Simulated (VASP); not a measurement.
# AlSi2N (P4/mmm) in VASP: relaxation of cell and atoms with PBE

Aim: the relaxation of cell and atoms of AlSi2N with PBE.

Program: VASP 6.6.1. These are calculated values, not measurements. Logs are shortened: lines on timing, memory, paths and dates and some standing lists are left out, and cuts for length are marked.

**1. The cell of the first run**

Symmetry: P4/mmm, No. 123, tetragonal system. Conventional cell: a = 3.032 Å, b = 3.032 Å, c = 5.938 Å, α = 90.00°, β = 90.00°, γ = 90.00°. Al (site symmetry 4/mmm) has 8 Si at 2.69 Å and 2 N at 2.97 Å and 4 Al at 3.03 Å within 3.6 Å. Si (site symmetry 4mm) has 4 N at 2.53 Å and 6 Si at 2.67 to 3.27 Å and 4 Al at 2.69 Å within 3.3 Å. Within 3.3 Å of N (site symmetry 4/mmm) lie 8 Si at 2.53 Å and 2 Al at 2.97 Å and 4 N at 3.03 Å.

The cell was generated, and may not be a known phase.

**2. Relaxation of cell and atoms, PBE**

Input file INCAR:

```
SYSTEM = AlSi2N
ALGO = Normal ; EDIFF = 1E-7
EDIFFG = -0.08 ; ENCUT = 600
GGA = PE ; GGA_COMPAT = .FALSE.
IBRION = 2 ; ISIF = 3
ISMEAR = 0 ; LASPH = .TRUE.
LCHARG = .FALSE. ; LREAL = .FALSE.
LWAVE = .FALSE. ; NELM = 120
NELMIN = 4 ; NSW = 36
PREC = Accurate ; SIGMA = 0.2
```

Input file KPOINTS:

```
k-points
0
G
  6 6 4
  0 0 0
```

Input file POSCAR:

```
AlSi2N
1.0
    3.0316581300      0.0000000000      0.0000000000
    0.0000000000      3.0316581300      0.0000000000
    0.0000000000      0.0000000000      5.9376194100
Al Si N
1 2 1
Direct
    0.0000000000      0.0000000000      0.5000000000
    0.5000000000      0.5000000000      0.2249650100
    0.5000000000      0.5000000000      0.7750349900
    0.0000000000      0.0000000000      0.0000000000
```

Potentials or basis: VASP PAW PBE potentials, release 64 (Al, Si, N).

Launch:

```bash
> cat potpaw_PBE.64/Al/POTCAR potpaw_PBE.64/Si/POTCAR potpaw_PBE.64/N/POTCAR > POTCAR
> mpirun -np 1 vasp_std > vasp.out
```

OUTCAR:

```text
SYSTEM = AlSi2N
   EDIFF = 1E-7
   EDIFFG = -0.08
   ENCUT = 600
   GGA = PE
   IBRION = 2
   ISIF = 3
   ISMEAR = 0
   LASPH = .TRUE.
   LREAL = .FALSE.
   NELM = 120
   NELMIN = 4
   NSW = 36
   PREC = Accurate

 ion  position               nearest neighbor table
   1  0.000  0.000  0.500-   2 2.69   3 2.69   2 2.69   3 2.69   2 2.69   3 2.69   2 2.69   3 2.69

   2  0.500  0.500  0.225-   3 2.67   1 2.69   1 2.69   1 2.69   1 2.69
   3  0.500  0.500  0.775-   2 2.67   1 2.69   1 2.69   1 2.69   1 2.69
   4  0.000  0.000  0.000-

  LATTYP: Found a simple tetragonal cell.
 ALAT       =     3.0316581300
 C/A-ratio  =     1.9585385803

  Lattice vectors:

 A1 = (   3.0316581300,   0.0000000000,   0.0000000000)
 A2 = (   0.0000000000,   3.0316581300,   0.0000000000)
 A3 = (   0.0000000000,   0.0000000000,   5.9376194100)

Analysis of symmetry for initial positions (statically):
=====================================================================
 Subroutine PRICEL returns:
 Original cell was already a primitive cell.

 Routine SETGRP: Setting up the symmetry group for a
 simple tetragonal supercell.

 Subroutine GETGRP returns: Found 16 space group operations
 (whereof 16 operations were pure point group operations)
 out of a pool of 16 trial point group operations.

The static configuration has the point symmetry D_4h.

Analysis of symmetry for dynamics (positions and initial velocities):
=====================================================================
 Subroutine PRICEL returns:
 Original cell was already a primitive cell.

 Routine SETGRP: Setting up the symmetry group for a
 simple tetragonal supercell.

 Subroutine GETGRP returns: Found 16 space group operations
 (whereof 16 operations were pure point group operations)
 out of a pool of 16 trial point group operations.

The dynamic configuration has the point symmetry D_4h.

 Subroutine INISYM returns: Found 16 space group operations
 (whereof 16 operations are pure point group operations),
 and found     1 'primitive' translations

----------------------------------------------------------------------------------------

                                     Primitive cell

  volume of cell :      54.5724

  direct lattice vectors                    reciprocal lattice vectors
     3.031658130  0.000000000  0.000000000     0.329852496  0.000000000  0.000000000
     0.000000000  3.031658130  0.000000000     0.000000000  0.329852496  0.000000000
     0.000000000  0.000000000  5.937619410     0.000000000  0.000000000  0.168417666

  length of vectors
     3.031658130  3.031658130  5.937619410     0.329852496  0.329852496  0.168417666

  position of ions in fractional coordinates (direct lattice)
     0.000000000  0.000000000  0.500000000
     0.500000000  0.500000000  0.224965010
     0.500000000  0.500000000  0.775034990
     0.000000000  0.000000000  0.000000000

  ion indices of the primitive-cell ions
   primitive index   ion index
                 1           1
                 2           2
                 3           3
                 4           4

----------------------------------------------------------------------------------------

 KPOINTS: k-points

Automatic generation of k-mesh.
 Grid dimensions read from file:
 generate k-points for:    6    6    4

 Generating k-lattice:

  Cartesian coordinates                     Fractional coordinates (reciprocal lattice)
     0.054975416  0.000000000  0.000000000     0.166666667  0.000000000  0.000000000
     0.000000000  0.054975416  0.000000000     0.000000000  0.166666667  0.000000000
     0.000000000  0.000000000  0.042104416     0.000000000  0.000000000  0.250000000

  Length of vectors
     0.054975416  0.054975416  0.042104416

  Shift w.r.t. Gamma in fractional coordinates (k-lattice)
     0.000000000  0.000000000  0.000000000

 Subroutine IBZKPT returns following result:
 ===========================================

 Found     30 irreducible k-points:

 Following reciprocal coordinates:
            Coordinates               Weight
  0.000000  0.000000  0.000000      1.000000
  0.166667  0.000000  0.000000      4.000000
  0.333333  0.000000  0.000000      4.000000
  0.500000  0.000000  0.000000      2.000000
  0.166667  0.166667  0.000000      4.000000
  0.333333  0.166667  0.000000      8.000000
[... 16 lines left out ...]
  0.333333  0.000000  0.500000      4.000000
  0.500000  0.000000  0.500000      2.000000
 [... further k-points ...]
   k-points           NKPTS =     30   k-points in BZ     NKDIM =     30   number of bands    NBANDS=     12
   number of dos      NEDOS =    301   number of ions     NIONS =      4
   total plane-waves  NPLWV =  27648
   dimension x,y,z NGX =    24 NGY =   24 NGZ =   48
   dimension x,y,z NGXF=    48 NGYF=   48 NGZF=   96
   ions per type =               1   2   1
   NGX,Y,Z   is equivalent  to a cutoff of  13.16, 13.16, 13.44 a.u.
   NGXF,Y,Z  is equivalent  to a cutoff of  26.32, 26.32, 26.88 a.u.
 SYSTEM =  AlSi2N
   PREC   = accura    normal or accurate (medium, high low for compatibility)
   ISTART =      0    job   : 0-new  1-cont  2-samecut
   ICHARG =      2    charge: 1-file 2-atom 10-const
   ISPIN  =      1    spin polarized calculation?
   LNONCOLLINEAR =      F non collinear calculations
   LSORBIT =      F    spin-orbit coupling
   LASPH  =      T    aspherical Exc in radial PAW
   ENCUT  =  600.0 eV  44.10 Ry    6.64 a.u.   6.05  6.05 11.86*2*pi/ulx,y,z
   NELM   =    120;   NELMIN=  4; NELMDL= -5     # of ELM steps
   EDIFF  = 0.1E-06   stopping-criterion for ELM
   LREAL  =      F    real-space projection
   EDIFFG = -.8E-01   stopping-criterion for IOM
   NSW    =     36    number of steps for IOM
   IBRION =      2    ionic relax: 0-MD 1-quasi-New 2-CG
   NFREE  =      1    steps in history (QN), initial steepest desc. (CG)
   ISIF   =      3    stress and relaxation
   ISYM   =      2    0-nonsym 1-usesym 2-fastsym
   POTIM  = 0.5000    time-step for ionic-motion
   TEBEG  =    0.0;   TEEND  =   0.0 temperature during run
   PSTRESS=    0.0 pullay stress
   NELECT =      16.0000    total number of electrons
   NUPDOWN=      -1.0000    fix difference up-down
   EMIN   =  10.00;   EMAX   =-10.00  energy-range for DOS
   EFERMI =   0.00;   METHOD = LEGACY
   ISMEAR =     0;   SIGMA  =   0.20  broadening in eV -4-tet -1-fermi 0-gaus
   EFERMI_NEDOS =   21; number of points for ismear=-14 and -15
   IALGO  =     38    algorithm
   IMIX   =      4    mixing-type and parameters
     AMIX     =   0.40;   BMIX     =  1.00
     AMIX_MAG =   1.60;   BMIX_MAG =  1.00
  volume/ion in A,a.u.               =      13.64        92.07
  Fermi-wavevector in a.u.,A,eV,Ry     =   1.087570  2.055209 16.093087  1.182809
  Thomas-Fermi vector in A             =   2.223732
   LORBIT       =      0    0 simple, 1 ext, 2 COOP (PROOUT), +10 PAW based schemes
   GGA     = PE    functional components
   LHFCALC =     F    Hartree Fock is set to
   AEXX    =    0.0000 exact exchange contribution
   IVDW    =     0    specifies the selected vdW correction
   LEPSILON=     F    determine dielectric tensor
   LRPA    =     F    only Hartree local field effects (RPA)
 conjugate gradient relaxation of ions
 non-spin polarized calculation
 Gauss-broadening in eV      SIGMA  =   0.20
  energy-cutoff  :      600.00
  volume of cell :       54.57
 maximum number of plane-waves:      1844
   NGX = 13   NGY = 13   NGZ = 23

--------------------------------------- Ionic step        1  -------------------------------------------

 number of electron      16.0000002 magnetization

 Free energy of the ion-electron system (eV)
  ---------------------------------------------------
  ext. energy  EPLUGINS =         0.00000000
  ---------------------------------------------------
  free energy    TOTEN  =       -19.26775875 eV

  energy without entropy =      -19.22806488  energy(sigma->0) =      -19.24791181

------------------------ aborting loop because EDIFF is reached ----------------------------------------

  FORCE on cell =-STRESS in cart. coord.  units (eV):
  Direction    XX          YY          ZZ          XY          YZ          ZX
  --------------------------------------------------------------------------------------
  -------------------------------------------------------------------------------------
  Total       -4.3208975     -4.3208975     -2.1773850      0.0000000      0.0000000      0.0000000
  in kB     -126.8562115   -126.8562115    -63.9253339      0.0000000      0.0000000      0.0000000
  external PRESSURE =    -105.8792523 kB  Pullay stress =       0.0000000 kB
[... 95 lines left out ...]
  FREE ENERGIE OF THE ION-ELECTRON SYSTEM (eV)
  ---------------------------------------------------
  free  energy   TOTEN  =       -19.7667103331 eV

  energy  without entropy=      -19.7349984467  energy(sigma->0) =      -19.75085439

 E-fermi :   9.9407     XC(G=0): -11.3680

 val. band max:        9.8791829902   @ k =   0.3333   0.3333   0.2500
 cond. band min:       9.9622520218   @ k =   0.5000   0.3333   0.5000
 fundamental gap:      0.0830690316
 Fermi energy:         9.9407097329

 k-point     1 :       0.0000    0.0000    0.0000
  band No.  band energies     occupation
      1      -7.8424      2.00000
      2      -1.7881      2.00000
      3      -1.3389      2.00000
      4       6.0836      2.00000
      5       6.4795      2.00000
      6       7.8527      2.00000
      7       7.8527      2.00000
      8      11.1348      0.00000
      9      15.1593      0.00000
     10      16.4211      0.00000
     11      16.5373      0.00000
     12      16.5373      0.00000
[... 331 lines left out ...]
 k-point    24 :       0.5000    0.0000    0.5000
  band No.  band energies     occupation
      1      -5.2566      2.00000
      2      -0.8813      2.00000
      3       1.9302      2.00000
      4       2.0778      2.00000
      5       6.1358      2.00000
      6       6.1754      2.00000
      7       6.4224      2.00000
      8       8.0763      2.00000
      9       9.0695      2.00000
     10      14.2748      0.00000
     11      14.9963      0.00000
     12      15.6020      0.00000

 [... further k-points ...]

[... ionic steps 4 to 8 ...]

--------------------------------------- Ionic step        9  -------------------------------------------

 number of electron      16.0000001 magnetization

------------------------ aborting loop because EDIFF is reached ----------------------------------------

  FORCE on cell =-STRESS in cart. coord.  units (eV):
  Direction    XX          YY          ZZ          XY          YZ          ZX
  --------------------------------------------------------------------------------------
  -------------------------------------------------------------------------------------
  Total        0.0609191      0.0609191     -0.4014644      0.0000000      0.0000000      0.0000000
  in kB        2.0080091      2.0080091    -13.2330270      0.0000000      0.0000000      0.0000000
  external PRESSURE =      -3.0723363 kB  Pullay stress =       0.0000000 kB
[... 61 lines left out ...]
  energy  without entropy=      -20.1030795434  energy(sigma->0) =      -20.11481492

--------------------------------------- Ionic step       11  -------------------------------------------

 number of electron      16.0000001 magnetization

 Free energy of the ion-electron system (eV)
  ---------------------------------------------------
  ext. energy  EPLUGINS =         0.00000000
  ---------------------------------------------------
  free energy    TOTEN  =       -20.12711900 eV

  energy without entropy =      -20.10326208  energy(sigma->0) =      -20.11519054

 E-fermi :  10.1014     XC(G=0): -11.3932

 val. band max:       10.0096203948   @ k =   0.3333   0.3333   0.2500
 cond. band min:      10.1278775037   @ k =   0.5000   0.5000   0.2500
 fundamental gap:      0.1182571089
 Fermi energy:        10.1013509229

 k-point     1 :       0.0000    0.0000    0.0000
  band No.  band energies     occupation
      1      -8.0639      2.00000
      2      -1.6889      2.00000
      3      -1.1098      2.00000
      4       6.2505      2.00000
      5       6.6544      2.00000
      6       7.6375      2.00000
      7       7.6375      2.00000
      8      10.9084      0.00000
      9      15.1270      0.00000
     10      15.1916      0.00000
     11      16.6024      0.00000
     12      16.8077      0.00000
[... 331 lines left out ...]
 k-point    24 :       0.5000    0.0000    0.5000
  band No.  band energies     occupation
      1      -5.4413      2.00000
      2      -1.1306      2.00000
      3       2.1422      2.00000
      4       2.1579      2.00000
      5       6.3034      2.00000
      6       6.4343      2.00000
      7       6.5440      2.00000
      8       8.2753      2.00000
      9       8.8905      2.00000
     10      14.4778      0.00000
     11      14.9152      0.00000
     12      15.6423      0.00000

 [... further k-points ...]

------------------------ aborting loop because EDIFF is reached ----------------------------------------

  FORCE on cell =-STRESS in cart. coord.  units (eV):
  Direction    XX          YY          ZZ          XY          YZ          ZX
  --------------------------------------------------------------------------------------
  -------------------------------------------------------------------------------------
  Total        0.0471758      0.0471758      0.0379544      0.0000000      0.0000000      0.0000000
  in kB        1.5571154      1.5571154      1.2527467      0.0000000      0.0000000      0.0000000
  external PRESSURE =       1.4556592 kB  Pullay stress =       0.0000000 kB
[... 19 lines left out ...]
  FREE ENERGIE OF THE ION-ELECTRON SYSTEM (eV)
  ---------------------------------------------------
  free  energy   TOTEN  =       -20.1271190034 eV

  energy  without entropy=      -20.1032620818  energy(sigma->0) =      -20.11519054

 reached required accuracy - stopping structural energy minimisation
```

Run time: 2.1 min. Hardware: 1 thread of Intel Xeon 8481C, shared host; peak memory 0.18 GiB.

Results:

```
Free energy                           : -20.1271 eV
Relaxed volume                        : 12.14 Å³/atom
Relaxed cell                          : a = 2.693 Å, b = 2.693 Å, c = 6.694 Å, α = 90.00°, β = 90.00°, γ = 90.00°
Space group after relaxing (to 0.1 Å) : P4/mmm (No. 123)
Energy gained by relaxing             : 214.8 meV/atom
Ionic steps                           : 11
Pressure after relaxing               : 0.1 GPa
Largest force after relaxing          : 0.003 eV/Å
Band gap on the k mesh                : zero (bands 8 and 9 overlap by 3.73 eV)
```

Forces in eV/Å, atoms in the order of the input:
```
Al   0.000  0.000  0.000
Si   0.000  0.000 -0.003
Si   0.000  0.000  0.003
N    0.000  0.000  0.000
```

Step by step:
```csv
step,energy change (eV),largest force (eV/Å),pressure (GPa),volume (Å³)
1,0.0000,1.6077,-10.59,54.57
2,-0.4868,0.7283,0.98,47.75
3,-0.4990,0.4931,3.92,46.68
4,-0.6582,0.2117,3.24,46.86
5,-0.7653,1.0319,4.02,46.93
6,-0.8342,0.6521,-1.60,48.92
7,-0.8520,0.2369,-0.09,48.32
8,-0.8560,0.2240,-0.20,48.48
9,-0.8572,0.2066,-0.31,48.61
10,-0.8588,0.1054,0.39,48.51
11,-0.8594,0.0031,0.15,48.54
```

Final structure:
```xyz
4
Lattice="2.6929 0.0000 0.0000 0.0000 2.6929 0.0000 0.0000 0.0000 6.6938" Properties=species:S:1:pos:R:3 pbc="T T T"
Al    0.0000    0.0000    3.3469
Si    1.3464    1.3464    1.2636
Si    1.3464    1.3464    5.4302
N     0.0000    0.0000    0.0000
```

Caveat: the highest band is partly filled, so the run has too few bands.

The gap in the log of VASP goes by the Fermi energy; the results here count the filled bands.